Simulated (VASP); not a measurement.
# ScFeGe (P-62m) in VASP: single point with PBEsol

Aim: the single point of ScFeGe with PBEsol.

All numbers are computed with VASP 6.6.1; they aren't measurements. Logs are shortened: lines on timing, memory, paths and dates and some standing lists are left out, and cuts for length are marked.

## Step 1: The cell of the first run

The structure is hexagonal, space group P-62m (No. 189). Conventional cell: a = 6.541 Å, b = 6.541 Å, c = 3.925 Å, α = 90.00°, β = 90.00°, γ = 120.00°. Sc (site symmetry m2m) has 5 Ge at 2.74 to 2.77 Å and 6 Fe at 3.04 to 3.08 Å and 4 Sc at 3.40 Å within 3.6 Å. Within 3.2 Å of Fe (site symmetry m2m) lie 4 Ge at 2.46 to 2.60 Å and 2 Fe at 2.56 Å and 6 Sc at 3.04 to 3.08 Å. Ge (site symmetry -62m) has 6 Fe at 2.46 Å and 3 Sc at 2.74 Å within 3.2 Å. Within 3.4 Å of Ge (site symmetry -6) lie 3 Fe at 2.60 Å and 6 Sc at 2.77 Å.

## Step 2: Single point, PBEsol, collinear spin, ferromagnetic start

INCAR reads:

```
ALGO     = Normal         # electronic algorithm
EDIFF    = 1E-6           # SCF threshold, eV
ENCUT    = 600            # plane-wave cutoff, eV
GGA      = PS             # functional
GGA_COMPAT= False        
ISIF     = 2              # what is computed and relaxed
ISMEAR   = -1             # smearing method
ISPIN    = 2              # spin polarisation
KPAR     = 4            
LASPH    = True           # aspherical terms in the spheres
LCHARG   = False          # write CHGCAR
LMAXMIX  = 4              # l up to which the mixer works
LORBIT   = 11             # projections on sites
LREAL    = False          # projectors in reciprocal space
LWAVE    = False          # write WAVECAR
MAGMOM   = 0 0 0 2.5 2.5 2.5 0 0 0 # initial moments
NBANDS   = 64             # bands
NELM     = 200            # most SCF steps
PREC     = Accurate       # precision mode
SIGMA    = 0.05           # smearing width, eV
```

KPOINTS reads:

```
k-points
0
Gamma
  6 6 9
```

POSCAR reads:

```
ScFeGe
1.0
    6.5410034879      0.0000000000      0.0000000000
   -3.2705017440      5.6646751868      0.0000000000
    0.0000000000      0.0000000000      3.9251522266
Sc Fe Ge
3 3 3
Direct
    0.5808957836      0.0000000000      0.5000000000
    0.4191042164      0.4191042164      0.5000000000
    0.0000000000      0.5808957836      0.5000000000
    0.2258805713      0.0000000000      0.0000000000
    0.7741194287      0.7741194287      0.0000000000
    0.0000000000      0.2258805713      0.0000000000
    0.0000000000      0.0000000000      0.5000000000
    0.3333333333      0.6666666667      0.0000000000
    0.6666666667      0.3333333333      0.0000000000
```

Potentials or basis: VASP PAW PBE potentials, release 64 (Sc_sv, Fe, Ge_d).

Command:

```bash
cat potpaw_PBE.64/Sc_sv/POTCAR potpaw_PBE.64/Fe/POTCAR potpaw_PBE.64/Ge_d/POTCAR > POTCAR
mpirun -np 4 vasp_std > vasp.out
```

OUTCAR:

```text
EDIFF = 1E-6
   ENCUT = 600
   GGA = PS
   ISIF = 2
   ISMEAR = -1
   ISPIN = 2
   LASPH = True
   LORBIT = 11
   LREAL = False
   NELM = 200
   PREC = Accurate

 ion  position               nearest neighbor table
   1  0.581  0.000  0.500-   7 2.74   9 2.77   9 2.77   8 2.77   8 2.77   4 3.04   4 3.04   6 3.08
                             6 3.08   5 3.08   5 3.08   3 3.40   3 3.40   2 3.40   2 3.40
   2  0.419  0.419  0.500-   7 2.74   9 2.77   9 2.77   8 2.77   8 2.77   5 3.04   5 3.04   6 3.08
                             6 3.08   4 3.08   4 3.08   3 3.40   3 3.40   1 3.40   1 3.40
   3  0.000  0.581  0.500-   7 2.74   8 2.77   8 2.77   9 2.77   9 2.77   6 3.04   6 3.04   5 3.08
                             5 3.08   4 3.08   4 3.08   2 3.40   1 3.40   2 3.40   1 3.40
   4  0.226  0.000  0.000-   7 2.46   7 2.46   5 2.56   6 2.56   8 2.60   9 2.60   1 3.04   1 3.04
                             3 3.08   3 3.08   2 3.08   2 3.08
   5  0.774  0.774  0.000-   7 2.46   7 2.46   4 2.56   6 2.56   8 2.60   9 2.60   2 3.04   2 3.04
                             3 3.08   3 3.08   1 3.08   1 3.08
   6  0.000  0.226  0.000-   7 2.46   7 2.46   4 2.56   5 2.56   9 2.60   8 2.60   3 3.04   3 3.04
                             2 3.08   2 3.08   1 3.08   1 3.08
   7  0.000  0.000  0.500-   4 2.46   4 2.46   5 2.46   5 2.46   6 2.46   6 2.46   1 2.74   2 2.74
                             3 2.74
   8  0.333  0.667  0.000-   4 2.60   6 2.60   5 2.60   3 2.77   3 2.77   1 2.77   1 2.77   2 2.77
                             2 2.77
   9  0.667  0.333  0.000-   6 2.60   4 2.60   5 2.60   1 2.77   1 2.77   3 2.77   3 2.77   2 2.77
                             2 2.77

  LATTYP: Found a hexagonal cell.
 ALAT       =     6.5410034879
 C/A-ratio  =     0.6000841054

  Lattice vectors:

 A1 = (   6.5410034879,   0.0000000000,   0.0000000000)
 A2 = (  -3.2705017440,   5.6646751868,   0.0000000000)
 A3 = (   0.0000000000,   0.0000000000,   3.9251522266)

Analysis of symmetry for initial positions (statically):
=====================================================================
 Subroutine PRICEL returns:
 Original cell was already a primitive cell.

 Routine SETGRP: Setting up the symmetry group for a
 hexagonal supercell.

 Subroutine GETGRP returns: Found 12 space group operations
 (whereof 12 operations were pure point group operations)
 out of a pool of 24 trial point group operations.

The static configuration has the point symmetry D_3h.

Analysis of symmetry for dynamics (positions and initial velocities):
=====================================================================
 Subroutine PRICEL returns:
 Original cell was already a primitive cell.

 Routine SETGRP: Setting up the symmetry group for a
 hexagonal supercell.

 Subroutine GETGRP returns: Found 12 space group operations
 (whereof 12 operations were pure point group operations)
 out of a pool of 24 trial point group operations.

The dynamic configuration has the point symmetry D_3h.

Analysis of structural, dynamic, and magnetic symmetry:
=====================================================================
 Subroutine PRICEL returns:
 Original cell was already a primitive cell.

 Routine SETGRP: Setting up the symmetry group for a
 hexagonal supercell.

 Subroutine GETGRP returns: Found 12 space group operations
 (whereof 12 operations were pure point group operations)
 out of a pool of 24 trial point group operations.

The overall configuration has the point symmetry D_3h.

 Subroutine INISYM returns: Found 12 space group operations
 (whereof 12 operations are pure point group operations),
 and found     1 'primitive' translations

----------------------------------------------------------------------------------------

                                     Primitive cell

  volume of cell :     145.4373

  direct lattice vectors                    reciprocal lattice vectors
     6.541003488  0.000000000  0.000000000     0.152881741  0.088266314  0.000000000
    -3.270501744  5.664675187  0.000000000     0.000000000  0.176532628  0.000000000
     0.000000000  0.000000000  3.925152227     0.000000000  0.000000000  0.254767189

  length of vectors
     6.541003488  6.541003488  3.925152227     0.176532628  0.176532628  0.254767189

  position of ions in fractional coordinates (direct lattice)
     0.580895784  0.000000000  0.500000000
[... 84 lines left out ...]
   ISTART =      0    job   : 0-new  1-cont  2-samecut
   ICHARG =      2    charge: 1-file 2-atom 10-const
   ISPIN  =      2    spin polarized calculation?
   LNONCOLLINEAR =      F non collinear calculations
   LSORBIT =      F    spin-orbit coupling
   LASPH  =      T    aspherical Exc in radial PAW
   ENCUT  =  600.0 eV  44.10 Ry    6.64 a.u.  13.06 13.06  7.84*2*pi/ulx,y,z
   NELM   =    200;   NELMIN=  2; NELMDL= -5     # of ELM steps
   EDIFF  = 0.1E-05   stopping-criterion for ELM
   LREAL  =      F    real-space projection
   EDIFFG = 0.1E-04   stopping-criterion for IOM
   NSW    =      0    number of steps for IOM
   IBRION =     -1    ionic relax: 0-MD 1-quasi-New 2-CG
   NFREE  =      0    steps in history (QN), initial steepest desc. (CG)
   ISIF   =      2    stress and relaxation
   ISYM   =      2    0-nonsym 1-usesym 2-fastsym
   POTIM  = 0.5000    time-step for ionic-motion
   TEBEG  =    0.0;   TEEND  =   0.0 temperature during run
   PSTRESS=    0.0 pullay stress
   NELECT =      99.0000    total number of electrons
   NUPDOWN=      -1.0000    fix difference up-down
   EMIN   =  10.00;   EMAX   =-10.00  energy-range for DOS
   EFERMI =   0.00;   METHOD = LEGACY
   ISMEAR =    -1;   SIGMA  =   0.05  broadening in eV -4-tet -1-fermi 0-gaus
   EFERMI_NEDOS =   21; number of points for ismear=-14 and -15
   IALGO  =     38    algorithm
   IMIX   =      4    mixing-type and parameters
     AMIX     =   0.40;   BMIX     =  1.00
     AMIX_MAG =   1.60;   BMIX_MAG =  1.00
  volume/ion in A,a.u.               =      16.16       109.05
  Fermi-wavevector in a.u.,A,eV,Ry     =   1.440106  2.721407 28.217212  2.073907
  Thomas-Fermi vector in A             =   2.558888
   LORBIT       =     11    0 simple, 1 ext, 2 COOP (PROOUT), +10 PAW based schemes
   GGA     = PS    functional components
   LHFCALC =     F    Hartree Fock is set to
   AEXX    =    0.0000 exact exchange contribution
   IVDW    =     0    specifies the selected vdW correction
   LEPSILON=     F    determine dielectric tensor
   LRPA    =     F    only Hartree local field effects (RPA)
 spin polarized calculation
  energy-cutoff  :      600.00
  volume of cell :      145.44
 maximum number of plane-waves:      4887
 NGX is ok and might be reduce to    54
   NGX = 27   NGY = 27   NGZ = 15

 number of electron      98.9999985 magnetization       5.4107070

 Free energy of the ion-electron system (eV)
  ---------------------------------------------------
  ext. energy  EPLUGINS =         0.00000000
  ---------------------------------------------------
  free energy    TOTEN  =       -66.75320712 eV

  energy without entropy =      -66.67477730  energy(sigma->0) =      -66.71399221

 E-fermi :   5.8093     XC(G=0): -11.7952

 val. band max:        5.8064139668   @ k =   0.1667   0.1667   0.2222
 cond. band min:       5.8151800922   @ k =   0.3333   0.0000   0.1111
 fundamental gap:      0.0087661254
 Fermi energy:         5.8093166286

 spin component 1

 k-point     1 :       0.0000    0.0000    0.0000
  band No.  band energies     occupation
      1     -43.1646      1.00000
      2     -43.1446      1.00000
      3     -43.1446      1.00000
      4     -22.0368      1.00000
      5     -21.9404      1.00000
      6     -21.9404      1.00000
[... 1525 lines left out ...]
     60       8.1389      0.00000
     61       8.5352      0.00000

 [... further k-points ...]

 spin component 2

 k-point     1 :       0.0000    0.0000    0.0000
  band No.  band energies     occupation
      1     -43.2449      1.00000
      2     -43.2249      1.00000
      3     -43.2249      1.00000
      4     -22.0878      1.00000
      5     -22.0432      1.00000
      6     -22.0432      1.00000
[... 1525 lines left out ...]
     60       8.3436      0.00000
     61       8.6453      0.00000

 [... further k-points ...]

 [bands above 61 left out]

------------------------ aborting loop because EDIFF is reached ----------------------------------------

  FORCE on cell =-STRESS in cart. coord.  units (eV):
  Direction    XX          YY          ZZ          XY          YZ          ZX
  --------------------------------------------------------------------------------------
  -------------------------------------------------------------------------------------
  Total       -5.6254897     -5.6254897     -4.0075442      0.0000000     -0.0000000     -0.0000000
  in kB      -61.9719297    -61.9719298    -44.1482004      0.0000000     -0.0000000     -0.0000000
  external PRESSURE =     -56.0306866 kB  Pullay stress =       0.0000000 kB

 VOLUME and BASIS-vectors are now :
 -----------------------------------------------------------------------------
  energy-cutoff  :      600.00
  volume of cell :      145.44
      direct lattice vectors                 reciprocal lattice vectors
     6.541003488  0.000000000  0.000000000     0.152881741  0.088266314  0.000000000
    -3.270501744  5.664675187  0.000000000     0.000000000  0.176532628  0.000000000
     0.000000000  0.000000000  3.925152227     0.000000000  0.000000000  0.254767189

 POSITION                                       TOTAL-FORCE (eV/Angst)
 -----------------------------------------------------------------------------------
      3.79964      0.00000      1.96258        -0.011355     -0.000000     -0.000000
      1.37068      2.37409      1.96258         0.005677      0.009834     -0.000000
     -1.89982      3.29059      1.96258         0.005677     -0.009834      0.000000
      1.47749      0.00000      0.00000         0.011916     -0.000000      0.000000
      2.53176      4.38514      0.00000        -0.005958     -0.010320      0.000000
     -0.73874      1.27954      0.00000        -0.005958      0.010320      0.000000
      0.00000      0.00000      1.96258         0.000000     -0.000000      0.000000
     -0.00000      3.77645      0.00000         0.000000      0.000000      0.000000
      3.27050      1.88823      0.00000         0.000000      0.000000      0.000000
 -----------------------------------------------------------------------------------
    total drift:                                0.000000      0.000000     -0.000000

  FREE ENERGIE OF THE ION-ELECTRON SYSTEM (eV)
  ---------------------------------------------------
  free  energy   TOTEN  =       -66.7532071248 eV

  energy  without entropy=      -66.6747773015  energy(sigma->0) =      -66.71399221

 total charge

# of ion       s       p       d       tot
------------------------------------------
    1        2.199   6.167   1.085   9.450
    2        2.199   6.167   1.085   9.450
    3        2.199   6.167   1.085   9.450
    4        0.411   0.467   6.246   7.123
    5        0.411   0.467   6.246   7.123
    6        0.411   0.467   6.246   7.123
    7        1.110   1.374  10.080  12.564
    8        1.118   1.369  10.014  12.501
    9        1.118   1.369  10.014  12.501
--------------------------------------------------
tot         11.176  24.012  52.099  87.287

 magnetization (x)

# of ion       s       p       d       tot
------------------------------------------
    1       -0.008  -0.010  -0.093  -0.111
    2       -0.008  -0.010  -0.093  -0.111
    3       -0.008  -0.010  -0.093  -0.111
    4        0.012   0.013   1.958   1.983
    5        0.012   0.013   1.958   1.983
    6        0.012   0.013   1.958   1.983
    7       -0.002  -0.049   0.001  -0.050
    8        0.000  -0.023  -0.000  -0.023
    9        0.000  -0.023  -0.000  -0.023
--------------------------------------------------
tot          0.011  -0.087   5.596   5.520
```

It took 7.1 min on 4 MPI ranks of Intel Xeon Platinum 8259CL at 2.50GHz (Skylake/Cascade Lake), shared host; peak memory 0.76 GiB.

Results:

| Property | Result |
| --- | --- |
| Free energy | -66.7532 eV |
| Pressure | -5.6 GPa |
| Largest force | 0.012 eV/Å |
| Net moment | 5.41 μB per cell |
| Site moments | Sc -0.11; Fe +1.98; Ge -0.05, -0.02 (each value once) μB |
| Valence electrons inside the program's atomic spheres | Sc 9.45; Fe 7.12; Ge 12.56, 12.50 (each value once) |

Forces in eV/Å, atoms in the order of the input:
```
Sc  -0.011  0.000  0.000
Sc   0.006  0.010  0.000
Sc   0.006 -0.010  0.000
Fe   0.012  0.000  0.000
Fe  -0.006 -0.010  0.000
Fe  -0.006  0.010  0.000
Ge   0.000  0.000  0.000
Ge   0.000  0.000  0.000
Ge   0.000  0.000  0.000
```

Caveat: the cell stands under tension; the PAW data sets were made with another functional, which shifts forces and pressure a little.
